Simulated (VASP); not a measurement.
**What spin-orbit coupling changes in Lanthanum**

What does spin-orbit coupling change in Lanthanum, and what does it cost? All runs use PBE. Left out of this account: 1 further run (fields: a reference on another mesh). The start is a cell from a database of measured crystal structures.

Calculated with VASP 6.6.1; PBE; plane waves and PAW (La), in the first sound run; inputs show where later runs differ.

## 1. Starting point

Symmetry: P6_3/mmc, No. 194, hexagonal system. The conventional cell has a = 3.770 Å, b = 3.770 Å, c = 12.159 Å, α = 90.00°, β = 90.00°, γ = 120.00°. Nearest to La lie 12 La at 3.74 to 3.77 Å. La has 12 La at 3.74 to 3.77 Å nearest.

## 2. Bands along the symmetry lines (PBE)

The mesh alone shows little of the dispersion and can miss band extrema, so KPOINTS_OPT adds a path through the symmetry points after the self-consistent cycle. PBE, the usual starting point, adds the gradient of the density.

INCAR reads:

```
SYSTEM = La
PREC = Accurate
ENCUT = 400
EDIFF = 1E-06
NELM = 100
ISMEAR = -1
SIGMA = 0.05
LREAL = .FALSE.
ALGO = Normal
GGA = PE
NBANDS = 36
LASPH = .TRUE.
LORBIT = 11
LWAVE = .FALSE.
LCHARG = .FALSE.
KPAR = 4
```

POSCAR reads:

```
La
1.0
    3.7700000000      0.0000000000      0.0000000000
   -1.8850000000      3.2649157723      0.0000000000
    0.0000000000      0.0000000000     12.1590000000
La
4
Direct
    0.0000000000      0.0000000000      0.0000000000
    0.0000000000      0.0000000000      0.5000000000
    0.3333333333      0.6666666667      0.7500000000
    0.6666666667      0.3333333333      0.2500000000
```

KPOINTS reads:

```
Automatic mesh
0
Gamma
8 8 3
0 0 0
```

KPOINTS_OPT reads:

```
Line mode
16
Line-mode
Reciprocal
  0.00000000   0.00000000   0.00000000 GAMMA
  0.50000000   0.00000000   0.00000000 M

  0.50000000   0.00000000   0.00000000 M
  0.33333333   0.33333333   0.00000000 K

  0.33333333   0.33333333   0.00000000 K
  0.00000000   0.00000000   0.00000000 GAMMA

  0.00000000   0.00000000   0.00000000 GAMMA
  0.00000000   0.00000000   0.50000000 A

  0.00000000   0.00000000   0.50000000 A
  0.50000000   0.00000000   0.50000000 L

  0.50000000   0.00000000   0.50000000 L
  0.33333333   0.33333333   0.50000000 H

  0.33333333   0.33333333   0.50000000 H
  0.00000000   0.00000000   0.50000000 A

  0.50000000   0.00000000   0.50000000 L
  0.50000000   0.00000000   0.00000000 M

  0.33333333   0.33333333   0.00000000 K
  0.33333333   0.33333333   0.50000000 H
```

The projector-augmented-wave data sets are La (PBE family, release 64).

Started as:

```
$ mpirun -np 4 vasp_std
```

Output:

```text
[banner, memory and clock lines left out]
running    4 mpi-ranks, on    1 nodes
 distrk:  each k-point on    1 cores,    4 groups
 distr:  one band on    1 cores,    1 groups

 POSCAR found type information on POSCAR La
 POSCAR found :  1 types and       4 ions
 LDA part: xc-table for (Slater+PW92), standard interpolation
 POSCAR, INCAR and KPOINTS ok, starting setup
 FFT: planning ... GRIDC
 FFT: planning ... GRID_SOFT
 FFT: planning ... GRID
 WAVECAR not read
 entering main loop
       N       E                     dE             d eps       ncg     rms          rms(c)
DAV:   1     0.542936333427E+03    0.54294E+03   -0.12025E+04  1440   0.133E+03
DAV:   2     0.904086996859E+02   -0.45253E+03   -0.43795E+03  1952   0.323E+02
DAV:   3    -0.676042875668E+01   -0.97169E+02   -0.93669E+02  2232   0.170E+02
DAV:   4    -0.175720102379E+02   -0.10812E+02   -0.10371E+02  2728   0.618E+01
DAV:   5    -0.192184974285E+02   -0.16465E+01   -0.16163E+01  2872   0.260E+01    0.513E+00
DAV:   6    -0.194865777778E+02   -0.26808E+00   -0.28413E+00  2880   0.113E+01    0.253E+00
DAV:   7    -0.195496951578E+02   -0.63117E-01   -0.61288E-01  2864   0.566E+00    0.642E-01
DAV:   8    -0.195652007682E+02   -0.15506E-01   -0.13024E-01  2864   0.233E+00    0.147E-01
DAV:   9    -0.195683840261E+02   -0.31833E-02   -0.29956E-02  2880   0.123E+00    0.394E-02
DAV:  10    -0.195690990887E+02   -0.71506E-03   -0.73767E-03  2864   0.519E-01    0.440E-02
DAV:  11    -0.195693077099E+02   -0.20862E-03   -0.20946E-03  2864   0.293E-01    0.239E-02
DAV:  12    -0.195693770850E+02   -0.69375E-04   -0.65788E-04  2880   0.142E-01    0.715E-03
DAV:  13    -0.195693955274E+02   -0.18442E-04   -0.19704E-04  2448   0.803E-02    0.679E-03
DAV:  14    -0.195694068870E+02   -0.11360E-04   -0.69998E-05  2504   0.498E-02    0.485E-03
DAV:  15    -0.195694058347E+02    0.10523E-05   -0.20979E-05  2288   0.315E-02    0.347E-03
DAV:  16    -0.195694076860E+02   -0.18513E-05   -0.67396E-06  1968   0.176E-02    0.491E-04
DAV:  17    -0.195694075409E+02    0.14512E-06   -0.17280E-06  1760   0.102E-02
   1 F= -.19569408E+02 E0= -.19543693E+02  d E =-.514297E-01
 Start KPOINTS_OPT (optional k-point list driver)
k-point batch [1-20\144]
       N       E                     dE             ncg
DAV:   1     0.499349101249E+04   -0.95590E+04     1440
DAV:   2    -0.410782538447E+04   -0.91013E+04     1920
DAV:   3    -0.624189193622E+04   -0.21341E+04     2248
DAV:   4    -0.647862802802E+04   -0.23674E+03     2744
DAV:   5    -0.651192207541E+04   -0.33294E+02     2872
DAV:   6    -0.651784918297E+04   -0.59271E+01     2880
DAV:   7    -0.651911815006E+04   -0.12690E+01     2872
DAV:   8    -0.651943028312E+04   -0.31213E+00     2880
DAV:   9    -0.651951409733E+04   -0.83814E-01     2864
DAV:  10    -0.651953614767E+04   -0.22050E-01     2880
DAV:  11    -0.651954206811E+04   -0.59204E-02     2872
DAV:  12    -0.651954356470E+04   -0.14966E-02     2800
DAV:  13    -0.651954394418E+04   -0.37948E-03     2240
DAV:  14    -0.651954403963E+04   -0.95454E-04     2016
DAV:  15    -0.651954406353E+04   -0.23899E-04     2016
DAV:  16    -0.651954406957E+04   -0.60338E-05     1952
DAV:  17    -0.651954407079E+04   -0.12241E-05     1696
DAV:  18    -0.651954407106E+04   -0.26681E-06     1488
[...]
k-point batch [141-144\144]
       N       E                     dE             ncg
DAV:   1     0.221070308234E+05   -0.47084E+04      296
DAV:   2     0.203498865457E+05   -0.17571E+04      384
DAV:   3     0.200256636961E+05   -0.32422E+03      448
DAV:   4     0.199890471425E+05   -0.36617E+02      560
DAV:   5     0.199828241604E+05   -0.62230E+01      576
DAV:   6     0.199814943767E+05   -0.13298E+01      576
DAV:   7     0.199811674377E+05   -0.32694E+00      576
DAV:   8     0.199810826910E+05   -0.84747E-01      576
DAV:   9     0.199810580672E+05   -0.24624E-01      576
DAV:  10     0.199810513064E+05   -0.67608E-02      576
DAV:  11     0.199810493832E+05   -0.19232E-02      576
DAV:  12     0.199810488529E+05   -0.53032E-03      520
DAV:  13     0.199810487157E+05   -0.13724E-03      432
DAV:  14     0.199810486795E+05   -0.36133E-04      384
DAV:  15     0.199810486702E+05   -0.92982E-05      384
DAV:  16     0.199810486679E+05   -0.23884E-05      384
DAV:  17     0.199810486673E+05   -0.54876E-06      360
```

Wall time 7.1 min (4 MPI ranks of AMD EPYC 7R43, shared host); peak memory 1.1 GiB; 28 min of CPU time.

The logs omit lines about the potential files and the build; timing stands in the text.

Parts of OUTCAR (step 2):

```text
ion  position               nearest neighbor table
   1  0.000  0.000  0.000-
   2  0.000  0.000  0.500-
   3  0.333  0.667  0.750-
   4  0.667  0.333  0.250-

  LATTYP: Found a hexagonal cell.
 ALAT       =     3.7700000000
 C/A-ratio  =     3.2251989390

 Subroutine GETGRP returns: Found 24 space group operations
 (whereof 12 operations were pure point group operations)

The static configuration has the point symmetry D_3d.
 The point group associated with its full space group is D_6h.

 Found     20 irreducible k-points:

   k-points           NKPTS =     20   k-points in BZ     NKDIM =     20   number of bands    NBANDS=     36

   dimension x,y,z NGX =    28 NGY =   28 NGZ =   80
   dimension x,y,z NGXF=    56 NGYF=   56 NGZF=  160

   ENCUT  =  400.0 eV  29.40 Ry    5.42 a.u.   6.15  6.15 19.83*2*pi/ulx,y,z

   NELECT =      44.0000    total number of electrons

 k-points in reciprocal lattice and weights: Automatic mesh
   0.00000000  0.00000000  0.00000000       0.005
   0.12500000  0.00000000  0.00000000       0.031
   0.25000000  0.00000000  0.00000000       0.031
   0.37500000 -0.00000000  0.00000000       0.031
   0.50000000  0.00000000  0.00000000       0.016
   0.12500000  0.12500000  0.00000000       0.031
   0.25000000  0.12500000  0.00000000       0.062
   0.37500000  0.12500000  0.00000000       0.062
   0.25000000  0.25000000  0.00000000       0.031
[...]
0.25000000  0.25000000  0.33333333       0.062
   0.37500000  0.25000000  0.33333333       0.062

 average (electrostatic) potential at core
       1 -96.4719       2 -96.4719       3 -96.4913       4 -96.4913

 E-fermi :   7.8093

 k-point     1 :       0.0000    0.0000    0.0000
  band No.  band energies     occupation
    ...
     16      -8.0813      2.00000
     17       4.6119      2.00000
     18       5.9187      2.00000
     19       5.9251      2.00000
     20       6.0634      2.00000
     21       8.2950      0.00012
     22       8.4157      0.00001
     23       9.0511      0.00000
     24       9.0511      0.00000
     25       9.0590      0.00000
    ...

 k-point     2 :       0.1250    0.0000    0.0000
  band No.  band energies     occupation
    ...
     16      -8.1074      2.00000
     17       5.0068      2.00000
     18       6.2632      2.00000
     19       6.2763      2.00000
     20       6.4296      2.00000
     21       7.8872      0.34758
     22       8.1413      0.00261
     23       8.3530      0.00004
     24       8.4020      0.00001
     25       8.5825      0.00000
    ...

 k-point     3 :       0.2500    0.0000    0.0000
  band No.  band energies     occupation
    ...
     18       6.5461      2.00000
     19       6.6009      2.00000
     20       7.0123      2.00000
     21       7.4817      1.99715
     22       7.6338      1.94195
     23       7.9791      0.06482
     24       8.0376      0.02058
     25       8.5706      0.00000
     26       8.6078      0.00000
     27       9.0970      0.00000
    ...

  Total       -0.1420595     -0.1420595     -0.1831485      0.0000000      0.0000000     -0.0000000
  in kB       -1.5207919     -1.5207919     -1.9606622      0.0000000      0.0000000     -0.0000000
  external PRESSURE =      -1.6674153 kB  Pullay stress =       0.0000000 kB

  energy-cutoff  :      400.00
  volume of cell :      149.66
      direct lattice vectors                 reciprocal lattice vectors
     3.770000000  0.000000000  0.000000000     0.265251989  0.153143307  0.000000000
    -1.885000000  3.264915772  0.000000000     0.000000000  0.306286615  0.000000000
     0.000000000  0.000000000 12.159000000     0.000000000  0.000000000  0.082243606

 POSITION                                       TOTAL-FORCE (eV/Angst)
 -----------------------------------------------------------------------------------
      0.00000      0.00000      0.00000         0.000000      0.000000      0.000000
      0.00000      0.00000      6.07950         0.000000      0.000000      0.000000
     -0.00000      2.17661      9.11925        -0.000000      0.000000      0.000000
      1.88500      1.08831      3.03975         0.000000      0.000000     -0.000000
 -----------------------------------------------------------------------------------
    total drift:                               -0.000000      0.000000      0.000000

  FREE ENERGIE OF THE ION-ELECTRON SYSTEM (eV)
  ---------------------------------------------------
  free  energy   TOTEN  =       -19.5694075409 eV

  energy  without entropy=      -19.5179778292  energy(sigma->0) =      -19.54369269

 total charge
# of ion       s       p       d       f       tot
--------------------------------------------------
    1        2.065   5.554   0.885   0.086   8.591
    2        2.065   5.554   0.885   0.086   8.591
    3        2.067   5.560   0.878   0.078   8.584
    4        2.067   5.560   0.878   0.078   8.584
--------------------------------------------------
tot          8.264  22.229   3.527   0.329  34.349

[... 3 further parts left out ...]
```

The k-mesh is coarse for a metal. Spin-orbit coupling is off here; with elements this heavy it splits and shifts levels by tenths of an eV or more.

Numbers from this step:

```yaml
scf_cycles: 17
electrons: 44
bands: 36
irreducible_k_points: 20
symmetry_operations: 24
free_energy_toten: -19.57 eV
energy_at_zero_smearing: -19.54 eV
fermi_energy: 7.809 eV
pressure: -0.1667 GPa
metallic: yes
```

Electronic bands along the path, in eV, zero at the Fermi level; # counts the bands kept:

```
          point     #3     #4     #5     #6     #7     #8    #9   #10
              Γ  -1.88  -1.75   0.49   0.61   1.24   1.24  1.25  1.29
0.47 of the way  -1.19  -0.82  -0.30  -0.11   0.17   0.21  0.68  0.83
              M  -1.53  -1.07  -0.67  -0.30  -0.21   0.42  0.92  1.19
0.47 of the way  -1.02  -0.52  -0.43  -0.23  -0.11   0.02  0.47  0.85
              K  -0.65  -0.50  -0.50   0.00   0.16   0.16  0.83  0.90
0.47 of the way  -0.99  -0.47  -0.44  -0.33   0.10   0.30  0.32  0.32
              Γ  -1.88  -1.75   0.49   0.61   1.24   1.24  1.25  1.29
0.53 of the way  -1.72  -1.68   0.57   0.85   1.03   1.26  1.26  1.33
              A  -1.68  -1.68   0.78   0.78   1.21   1.21  1.30  1.30
0.53 of the way  -0.96  -0.96  -0.30  -0.30   0.32   0.32  0.78  0.78
              L  -1.39  -1.39  -1.06  -1.06   0.63   0.63  1.24  1.24
0.47 of the way  -0.97  -0.97  -0.77  -0.77   0.41   0.41  0.84  0.84
              H  -0.36  -0.36  -0.04  -0.04  -0.03  -0.03  0.85  0.85
0.47 of the way  -0.67  -0.67  -0.26  -0.26   0.03   0.03  0.44  0.44
              A  -1.68  -1.68   0.78   0.78   1.21   1.21  1.30  1.30
      jump to L  -1.39  -1.39  -1.06  -1.06   0.63   0.63  1.24  1.24
0.47 of the way  -1.47  -1.21  -0.86  -0.83   0.40   0.44  1.26  1.26
              M  -1.53  -1.07  -0.67  -0.30  -0.21   0.42  0.92  1.19
      jump to K  -0.65  -0.50  -0.50   0.00   0.16   0.16  0.83  0.90
0.53 of the way  -0.56  -0.29  -0.29  -0.13   0.11   0.11  0.84  0.88
              H  -0.36  -0.36  -0.04  -0.04  -0.03  -0.03  0.85  0.85
```

There is no gap at this level.

(Part 1 of 4 ends here.)

[Lines on the potential files, build, host, timing and source positions are cut from VASP's logs without a mark.]

[Logs are printed without paths, hosts, clocks, repeated set-up lines and the standing remarks that a program may print on its own settings, such as how far it seeks lower states.]

[Hosts, paths, dates, database ids (printed as entryN), source tags and the programs' standing remarks are cut or masked in the printed files.]

[A measured line is paired with the nearest computed mode of its activity, which favours agreement.]

[In band tables of VASP the shares of atoms and orbitals are scaled to a sum of 1 inside the atoms' spheres.]
